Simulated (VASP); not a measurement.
# NbSi10N16 (a cell with a defect) in VASP: further runs

The runs below take NbSi10N16 (a cell with a defect) through single point, with PBE.

Program: VASP 6.6.1. These are calculated values, not measurements. Logs are shortened: lines on timing, memory, paths and dates and some standing lists are left out, and cuts for length are marked.

## Step 1: The cell of the first run

The cell holds a defect, 27 atoms: a = 7.663 Å, b = 7.663 Å, c = 5.852 Å, α = 90.00°, β = 90.00°, γ = 120.00°.

## Step 2: Single point, PBE

Contents of INCAR:

```
PREC     = Accurate       # precision mode
ENCUT    = 520            # plane-wave cutoff, eV
EDIFF    = 1E-6           # SCF threshold, eV
ISMEAR   = -1             # smearing method
SIGMA    = 0.01           # smearing width, eV
LREAL    = False          # projectors in reciprocal space
LASPH    = True           # aspherical terms in the spheres
NELM     = 120            # most SCF steps
ALGO     = Normal         # electronic algorithm
ISIF     = 2              # what is computed and relaxed
LWAVE    = False          # write WAVECAR
LCHARG   = False          # write CHGCAR
GGA      = PE             # functional
NELECT   = 136.0        
NBANDS   = 86             # bands
GGA_COMPAT= False
```

Contents of KPOINTS:

```
regular mesh
0
Gamma
  1 1 1
```

Contents of POSCAR:

```
NbSi10N16
1.0
    7.6633883346      0.0000000000      0.0000000000
   -3.8316941673      6.6366889768      0.0000000000
    0.0000000000      0.0000000000      5.8522779955
Si Nb N
10 1 16
Direct
    0.2308661132      0.8237904330      0.3881109348
    0.8356552244      0.6009941698      0.1262106058
    0.1741580480      0.4053639418      0.3766121611
    0.5900931810      0.7648960062      0.3757222444
    0.7755415015      0.1744755116      0.1251345694
    0.2310581312      0.8237998915      0.8614681527
    0.8178694927      0.5836586296      0.6267532989
    0.1735256560      0.4056932582      0.8694883607
    0.5896618332      0.7643876972      0.8726424736
    0.7599140396      0.1804858990      0.6261414800
    0.4038535457      0.2353890409      0.1242072001
    0.3331472815      0.6640631116      0.3713867609
    0.6983041257      0.3459458415      0.1313515223
    0.9680451715      0.6786337425      0.3782106212
    0.2899435378      0.9414045845      0.1249310850
    0.6687123518      0.6965984966      0.1242307629
    0.3239973217      0.3084578767      0.3808901403
    0.0314269391      0.3338718497      0.1231029254
    0.7044568745      0.0276804580      0.3733303478
    0.3328627694      0.6641684142      0.8753047917
    0.6771593376      0.3390202249      0.6328642130
    0.9684150967      0.6796968340      0.8744902003
    0.3030009537      0.9557963869      0.6248401277
    0.6730807339      0.7054302038      0.6242083327
    0.3232163256      0.3090369967      0.8678842348
    0.0262910551      0.3290249520      0.6227511736
    0.7040849460      0.0270405815      0.8769135469
```

Potentials or basis: VASP PAW PBE potentials, release 64 (Si, Nb_sv, N).

The run is started by

```
> cat potpaw_PBE.64/Si/POTCAR potpaw_PBE.64/Nb_sv/POTCAR potpaw_PBE.64/N/POTCAR > POTCAR
> mpirun -np 1 vasp_gam > vasp.out
```

OUTCAR:

```text
PREC = Accurate
   ENCUT = 520
   EDIFF = 1E-6
   ISMEAR = -1
   LREAL = False
   LASPH = True
   NELM = 120
   ISIF = 2
   GGA = PE
   NELECT = 136.0

 ion  position               nearest neighbor table
   1  0.231  0.824  0.388-  23 1.64  15 1.73  14 1.75  12 1.76   6 2.77   4 3.00   3 3.01   2 3.04
                             6 3.08   7 3.09
   2  0.836  0.601  0.126-  13 1.69  14 1.72  22 1.72  16 1.76   7 2.93   7 2.93   1 3.04   6 3.05
                             5 3.06  11 3.09   4 3.10   9 3.11
   3  0.174  0.405  0.377-  17 1.65  12 1.73  26 1.74  18 1.76   8 2.88   8 2.97   4 2.99   1 3.01
                             5 3.04  11 3.04  10 3.12
   4  0.590  0.765  0.376-  12 1.72  24 1.74  19 1.75  16 1.77   9 2.91   9 2.94   3 2.99   1 3.00
                             7 3.09   5 3.09   2 3.10  10 3.14
   5  0.776  0.174  0.125-  13 1.69  18 1.72  19 1.75  27 1.75  10 2.92  10 2.94   3 3.04   8 3.05
                             2 3.06   4 3.09   9 3.10
   6  0.231  0.824  0.861-  23 1.64  15 1.73  22 1.75  20 1.75   1 2.77   9 3.00   8 3.01   2 3.05
                             7 3.08   1 3.08
   7  0.818  0.584  0.627-  21 1.63  22 1.77  14 1.77  24 1.77  10 2.89   2 2.93   2 2.93   9 3.08
                             6 3.08   1 3.09   4 3.09
   8  0.174  0.406  0.869-  25 1.65  20 1.73  26 1.74  18 1.76   3 2.88   3 2.97   9 2.99   6 3.01
                             5 3.05  11 3.06  10 3.10
   9  0.590  0.764  0.873-  20 1.72  24 1.74  27 1.75  16 1.77   4 2.91   4 2.94   8 2.99   6 3.00
                             7 3.08   5 3.10   2 3.11  10 3.13
  10  0.760  0.180  0.626-  21 1.63  26 1.77  27 1.79  19 1.80   7 2.89   5 2.92   5 2.94   8 3.10
                             3 3.12   9 3.13   4 3.14
  11  0.404  0.235  0.124-  17 1.81  25 1.82  15 1.97  13 1.97   3 3.04   8 3.06   2 3.09
  12  0.333  0.664  0.371-   4 1.72   3 1.73   1 1.76
  13  0.698  0.346  0.131-   5 1.69   2 1.69  11 1.97
  14  0.968  0.679  0.378-   2 1.72   1 1.75   7 1.77
  15  0.290  0.941  0.125-   1 1.73   6 1.73  11 1.97
  16  0.669  0.697  0.124-   2 1.76   4 1.77   9 1.77
  17  0.324  0.308  0.381-   3 1.65  11 1.81
  18  0.031  0.334  0.123-   5 1.72   8 1.76   3 1.76
  19  0.704  0.028  0.373-   4 1.75   5 1.75  10 1.80
  20  0.333  0.664  0.875-   9 1.72   8 1.73   6 1.75
  21  0.677  0.339  0.633-  10 1.63   7 1.63
  22  0.968  0.680  0.874-   2 1.72   6 1.75   7 1.77
  23  0.303  0.956  0.625-   6 1.64   1 1.64
  24  0.673  0.705  0.624-   9 1.74   4 1.74   7 1.77
  25  0.323  0.309  0.868-   8 1.65  11 1.82
  26  0.026  0.329  0.623-   3 1.74   8 1.74  10 1.77
  27  0.704  0.027  0.877-   9 1.75   5 1.75  10 1.79

  LATTYP: Found a hexagonal cell.
 ALAT       =     7.6633883346
 C/A-ratio  =     0.7636671587

  Lattice vectors:

 A1 = (   7.6633883346,   0.0000000000,   0.0000000000)
 A2 = (  -3.8316941673,   6.6366889768,   0.0000000000)
 A3 = (   0.0000000000,   0.0000000000,   5.8522779955)

Analysis of symmetry for initial positions (statically):
=====================================================================
 Subroutine PRICEL returns:
 Original cell was already a primitive cell.

 Routine SETGRP: Setting up the symmetry group for a
 hexagonal supercell.

 Subroutine GETGRP returns: Found  1 space group operations
 (whereof  1 operations were pure point group operations)
 out of a pool of 24 trial point group operations.

The static configuration has the point symmetry C_1 .

Analysis of symmetry for dynamics (positions and initial velocities):
=====================================================================
 Subroutine PRICEL returns:
 Original cell was already a primitive cell.

 Routine SETGRP: Setting up the symmetry group for a
 hexagonal supercell.

 Subroutine GETGRP returns: Found  1 space group operations
 (whereof  1 operations were pure point group operations)
 out of a pool of 24 trial point group operations.

The dynamic configuration has the point symmetry C_1 .

 Subroutine INISYM returns: Found  1 space group operations
 (whereof  1 operations are pure point group operations),
 and found     1 'primitive' translations

----------------------------------------------------------------------------------------

                                     Primitive cell

  volume of cell :     297.6441

  direct lattice vectors                    reciprocal lattice vectors
     7.663388335  0.000000000  0.000000000     0.130490581  0.075338772  0.000000000
    -3.831694167  6.636688977  0.000000000     0.000000000  0.150677545  0.000000000
     0.000000000  0.000000000  5.852277995     0.000000000  0.000000000  0.170873633

  length of vectors
     7.663388335  7.663388335  5.852277995     0.150677545  0.150677545  0.170873633

  position of ions in fractional coordinates (direct lattice)
     0.230866113  0.823790433  0.388110935
     0.835655224  0.600994170  0.126210606
     0.174158048  0.405363942  0.376612161
     0.590093181  0.764896006  0.375722244
     0.775541502  0.174475512  0.125134569
     0.231058131  0.823799892  0.861468153
[... 19 lines left out ...]
     0.026291055  0.329024952  0.622751174
     0.704084946  0.027040582  0.876913547

  ion indices of the primitive-cell ions
   primitive index   ion index
                 1           1
                 2           2
                 3           3
                 4           4
                 5           5
                 6           6
[... 19 lines left out ...]
                26          26
                27          27

----------------------------------------------------------------------------------------

 KPOINTS: regular mesh

Automatic generation of k-mesh.
 Grid dimensions read from file:
 generate k-points for:    1    1    1

 Generating k-lattice:

  Cartesian coordinates                     Fractional coordinates (reciprocal lattice)
     0.130490581  0.075338772  0.000000000     1.000000000 -0.000000000  0.000000000
     0.000000000  0.150677545  0.000000000     0.000000000  1.000000000  0.000000000
     0.000000000  0.000000000  0.170873633     0.000000000  0.000000000  1.000000000

  Length of vectors
     0.150677545  0.150677545  0.170873633

  Shift w.r.t. Gamma in fractional coordinates (k-lattice)
     0.000000000  0.000000000  0.000000000

 Subroutine IBZKPT returns following result:
 ===========================================

 Found      1 irreducible k-points:

 Following reciprocal coordinates:
            Coordinates               Weight
  0.000000  0.000000  0.000000      1.000000
   k-points           NKPTS =      1   k-points in BZ     NKDIM =      1   number of bands    NBANDS=     86
   number of dos      NEDOS =    301   number of ions     NIONS =     27
   total plane-waves  NPLWV = 172800
   dimension x,y,z NGX =    60 NGY =   60 NGZ =   48
   dimension x,y,z NGXF=   120 NGYF=  120 NGZF=   96
   ions per type =              10   1  16
   NGX,Y,Z   is equivalent  to a cutoff of  13.02, 13.02, 13.64 a.u.
   NGXF,Y,Z  is equivalent  to a cutoff of  26.03, 26.03, 27.27 a.u.
 SYSTEM =  unknown system
   PREC   = accura    normal or accurate (medium, high low for compatibility)
   ISTART =      0    job   : 0-new  1-cont  2-samecut
   ICHARG =      2    charge: 1-file 2-atom 10-const
   ISPIN  =      1    spin polarized calculation?
   LNONCOLLINEAR =      F non collinear calculations
   LSORBIT =      F    spin-orbit coupling
   LASPH  =      T    aspherical Exc in radial PAW
   ENCUT  =  520.0 eV  38.22 Ry    6.18 a.u.  14.25 14.25 10.88*2*pi/ulx,y,z
   NELM   =    120;   NELMIN=  2; NELMDL= -5     # of ELM steps
   EDIFF  = 0.1E-05   stopping-criterion for ELM
   LREAL  =      F    real-space projection
   EDIFFG = 0.1E-04   stopping-criterion for IOM
   NSW    =      0    number of steps for IOM
   IBRION =     -1    ionic relax: 0-MD 1-quasi-New 2-CG
   NFREE  =      0    steps in history (QN), initial steepest desc. (CG)
   ISIF   =      2    stress and relaxation
   ISYM   =      2    0-nonsym 1-usesym 2-fastsym
   POTIM  = 0.5000    time-step for ionic-motion
   TEBEG  =    0.0;   TEEND  =   0.0 temperature during run
   PSTRESS=    0.0 pullay stress
   NELECT =     136.0000    total number of electrons
   NUPDOWN=      -1.0000    fix difference up-down
   EMIN   =  10.00;   EMAX   =-10.00  energy-range for DOS
   EFERMI =   0.00;   METHOD = LEGACY
   ISMEAR =    -1;   SIGMA  =   0.01  broadening in eV -4-tet -1-fermi 0-gaus
   EFERMI_NEDOS =   21; number of points for ismear=-14 and -15
   IALGO  =     38    algorithm
   IMIX   =      4    mixing-type and parameters
     AMIX     =   0.40;   BMIX     =  1.00
     AMIX_MAG =   1.60;   BMIX_MAG =  1.00
  volume/ion in A,a.u.               =      11.02        74.39
  Fermi-wavevector in a.u.,A,eV,Ry     =   1.260923  2.382800 21.632283  1.589928
  Thomas-Fermi vector in A             =   2.394409
   LORBIT       =      0    0 simple, 1 ext, 2 COOP (PROOUT), +10 PAW based schemes
   GGA     = PE    functional components
   LHFCALC =     F    Hartree Fock is set to
   AEXX    =    0.0000 exact exchange contribution
   IVDW    =     0    specifies the selected vdW correction
   LEPSILON=     F    determine dielectric tensor
   LRPA    =     F    only Hartree local field effects (RPA)
 non-spin polarized calculation
  energy-cutoff  :      520.00
  volume of cell :      297.64
 maximum number of plane-waves:      3980
 NGX is ok and might be reduce to    60
   NGX = 29   NGY = 29   NGZ = 21

 number of electron     135.9999999 magnetization

 Free energy of the ion-electron system (eV)
  ---------------------------------------------------
  ext. energy  EPLUGINS =         0.00000000
  ---------------------------------------------------
  free energy    TOTEN  =      -194.96739973 eV

  energy without entropy =     -194.96739973  energy(sigma->0) =     -194.96739973

 E-fermi :   7.0692     XC(G=0): -10.7340

 val. band max:        6.7086580606   @ k =   0.0000   0.0000   0.0000
 cond. band min:       9.6386182842   @ k =   0.0000   0.0000   0.0000
 fundamental gap:      2.9299602236
 Fermi energy:         7.0691856631

 k-point     1 :       0.0000    0.0000    0.0000
  band No.  band energies     occupation
      1     -47.7236      2.00000
      2     -24.1751      2.00000
      3     -24.0868      2.00000
      4     -24.0578      2.00000
      5     -11.9999      2.00000
      6     -10.6959      2.00000
[... 72 lines left out ...]
     79      11.8369      0.00000
     80      12.0174      0.00000
 [bands above 80 left out]

------------------------ aborting loop because EDIFF is reached ----------------------------------------

  FORCE on cell =-STRESS in cart. coord.  units (eV):
  Direction    XX          YY          ZZ          XY          YZ          ZX
  --------------------------------------------------------------------------------------
  -------------------------------------------------------------------------------------
  Total       53.2054679     40.5108331     55.0959717     -1.7145338      0.0749993     -0.0185698
  in kB      286.3977506    218.0642689    296.5740736     -9.2291010      0.4037112     -0.0999585
  external PRESSURE =     267.0120310 kB  Pullay stress =       0.0000000 kB

 VOLUME and BASIS-vectors are now :
 -----------------------------------------------------------------------------
  energy-cutoff  :      520.00
  volume of cell :      297.64
      direct lattice vectors                 reciprocal lattice vectors
     7.663388335  0.000000000  0.000000000     0.130490581  0.075338772  0.000000000
    -3.831694167  6.636688977  0.000000000     0.000000000  0.150677545  0.000000000
     0.000000000  0.000000000  5.852277995     0.000000000  0.000000000  0.170873633

 POSITION                                       TOTAL-FORCE (eV/Angst)
 -----------------------------------------------------------------------------------
     -1.38730      5.46724      2.27133        -0.079530      0.241570      0.198092
      4.10112      3.98861      0.73862         0.275834      0.108065      0.013595
     -0.21859      2.69027      2.20404        -0.724746     -0.005898      0.126751
      1.59127      5.07638      2.19883         0.399125     -0.059566      0.058569
      5.27474      1.15794      0.73232         0.125373     -0.054689      0.049419
     -1.38586      5.46730      5.04155        -0.139193      0.292456     -0.130205
[... 19 lines left out ...]
     -1.05924      2.18364      3.64451         0.157545      0.138268      0.031550
      5.29207      0.17946      5.13194         0.043641      0.504863      0.114246
 -----------------------------------------------------------------------------------
    total drift:                               -0.000119      0.000138     -0.000245

  FREE ENERGIE OF THE ION-ELECTRON SYSTEM (eV)
  ---------------------------------------------------
  free  energy   TOTEN  =      -194.9673997289 eV

  energy  without entropy=     -194.9673997289  energy(sigma->0) =     -194.96739973
```

Run time: 1.8 min. Hardware: 1 thread of Intel Xeon 8481C, shared host; peak memory 0.41 GiB.

Results:

```yaml
Free_energy: -194.9674 eV
Largest_force: 1.016 eV/Å
```

Forces on the atoms (eV/Å):
```
Si  -0.080  0.242  0.198
Si   0.276  0.108  0.014
Si  -0.725 -0.006  0.127
Si   0.399 -0.060  0.059
Si   0.125 -0.055  0.049
Si  -0.139  0.292 -0.130
Si   0.127  0.121 -0.021
Si  -0.685 -0.030 -0.108
Si   0.417 -0.067 -0.025
Si   0.129 -0.087 -0.086
Nb  -0.511  0.726 -0.114
N   -0.100 -0.076 -0.066
N    0.095 -0.254 -0.102
N   -0.343 -0.101 -0.111
N    0.033 -0.379 -0.014
N   -0.407  0.268  0.043
N    0.672 -0.597 -0.172
N    0.442  0.208  0.002
N    0.030  0.467 -0.061
N   -0.062 -0.083  0.134
N    0.022 -0.012 -0.067
N   -0.339 -0.126  0.051
N    0.146 -0.978 -0.023
N   -0.475  0.470  0.030
N    0.752 -0.636  0.248
N    0.158  0.138  0.032
N    0.044  0.505  0.114
```

Levels at points of the mesh, in eV from the Fermi level:
| k point | band 65 | band 66 | band 67 | band 68 | band 69 | band 70 | band 71 | band 72 |
| --- | --- | --- | --- | --- | --- | --- | --- | --- |
| (0.00, 0.00, 0.00) | -1.27 | -0.74 | -0.57 | -0.36 | 2.57 | 2.98 | 3.14 | 3.28 |

Caveat: the k points lie up to 1.07 Å⁻¹ apart, too coarse for converged energies, forces and pressures; the cell carries a net charge on a neutralising background, which shifts energy and pressure; the cell is charged against a uniform background, so pressure and absolute levels hang on convention.

## Step 3: Single point, PBE, collinear spin

Contents of INCAR:

```
  PREC = Accurate
  ENCUT = 520
  EDIFF = 1E-6
  ISMEAR = -1
  SIGMA = 0.01
  LREAL = False
  LASPH = True
  NELM = 200
  ALGO = Normal
  ISIF = 2
  LWAVE = False
  LCHARG = False
  ISPIN = 2
  MAGMOM = 0 0 0 0 0 0 0 0 0 0 0 0.05 0.1 0.01 0.02 0.01 0.12 0 0 0.03 0.48 0.03 0.35 0.02 0.09 0.15 0.01
  LORBIT = 11
  NUPDOWN = 2.0
  LMAXMIX = 4
  GGA = PE
  NBANDS = 90
  NELECT = 134.0
  GGA_COMPAT = False
```

Contents of KPOINTS:

```
Automatic mesh
0
Gamma
  1 1 1
```

Contents of POSCAR:

```
NbSi10N16
1.0
    7.6633883346      0.0000000000      0.0000000000
   -3.8316941673      6.6366889768      0.0000000000
    0.0000000000      0.0000000000      5.8522779955
Si Nb N
10 1 16
Direct
    0.2325510700      0.8239328691      0.3798730378
    0.8359357813      0.6021265499      0.1259262289
    0.1679590748      0.4036433998      0.3794230969
    0.5875013567      0.7597575663      0.3747769786
    0.7728914211      0.1707920566      0.1258144989
    0.2328686182      0.8234564870      0.8708925076
    0.8247653841      0.5974812466      0.6255130255
    0.1682143625      0.4021928832      0.8730254393
    0.5872227174      0.7595856610      0.8747178123
    0.7525872022      0.1627255280      0.6260032240
    0.4059615474      0.2412175451      0.1274443752
    0.3297314792      0.6627933606      0.3733368657
    0.6993488898      0.3463169758      0.1273227306
    0.9718918233      0.6882085379      0.3778547918
    0.2989773877      0.9494441119      0.1254760963
    0.6591529805      0.6848718611      0.1249351115
    0.3201762724      0.3064304964      0.3915956461
    0.0294634931      0.3323389644      0.1262445419
    0.7007491986      0.0219413802      0.3725310593
    0.3296792165      0.6617200045      0.8737599952
    0.6930157369      0.3445420194      0.6276091630
    0.9717119921      0.6880725688      0.8735731464
    0.3248742219      0.9586049655      0.6254204817
    0.6666479133      0.6987510046      0.6249439476
    0.3148244478      0.2991534016      0.8654312059
    0.0169299406      0.3304406931      0.6265035799
    0.7006424499      0.0215307615      0.8788219161
```

Potentials or basis: VASP PAW PBE potentials, release 64 (Si, Nb_sv, N).

The run is started by

```
> cat potpaw_PBE.64/Si/POTCAR potpaw_PBE.64/Nb_sv/POTCAR potpaw_PBE.64/N/POTCAR > POTCAR
> mpirun -np 1 vasp_gam > vasp.out
```

It took 2.9 min on 1 thread of Intel Xeon (Emerald Rapids), shared host; peak memory 0.54 GiB.

It converged, with:

- Free energy: -207.9075 eV
- Largest force: 1.506 eV/Å
- Net moment: 2.00 μB per cell
- Site moments: Si -0.01, -0.00, +0.00 (each value once); Nb -0.00; N +0.05, +0.09, +0.01, +0.12, +0.00, +0.03, +0.47, +0.34, +0.02, +0.14 (each value once) μB
- Valence electrons inside the program's atomic spheres: Si 1.70, 1.66, 1.68, 1.64, 1.69 (each value once); Nb 10.99; N 3.97, 3.96, 3.94, 3.82, 3.98, 3.95, 3.83, 3.79, 3.92 (each value once)

Forces on the atoms (eV/Å):
```
Si   0.090  0.493  0.636
Si   0.228  0.657  0.049
Si  -0.636  0.129 -0.002
Si   0.107 -0.200  0.176
Si   0.720 -0.282  0.041
Si   0.211  0.546 -0.645
Si   0.275  0.726 -0.132
Si  -0.590  0.180 -0.020
Si   0.130 -0.289 -0.114
Si   0.664 -0.337 -0.271
Nb  -1.415  0.464  0.221
N    0.123 -0.227  0.131
N    0.046 -0.066  0.007
N   -0.483 -0.243 -0.173
N   -0.141 -0.315 -0.014
N   -0.198  0.125 -0.027
N    0.775 -0.680 -0.151
N    0.201  0.042 -0.009
N   -0.007  0.581 -0.019
N    0.058 -0.335  0.062
N   -0.341 -0.054  0.371
N   -0.514 -0.499 -0.091
N   -0.091 -0.863 -0.074
N   -0.260  0.435 -0.054
N    0.891 -0.491  0.021
N    0.217 -0.169  0.112
N   -0.060  0.672 -0.030
```

Caveat: the k points lie up to 1.07 Å⁻¹ apart, too coarse for converged energies, forces and pressures; the cell carries a net charge on a neutralising background, which shifts energy and pressure; the cell is charged against a uniform background, so pressure and absolute levels hang on convention; the total moment is fixed, so each spin has its own Fermi level and the state may be an excited one.

[end of part 1 of 2]
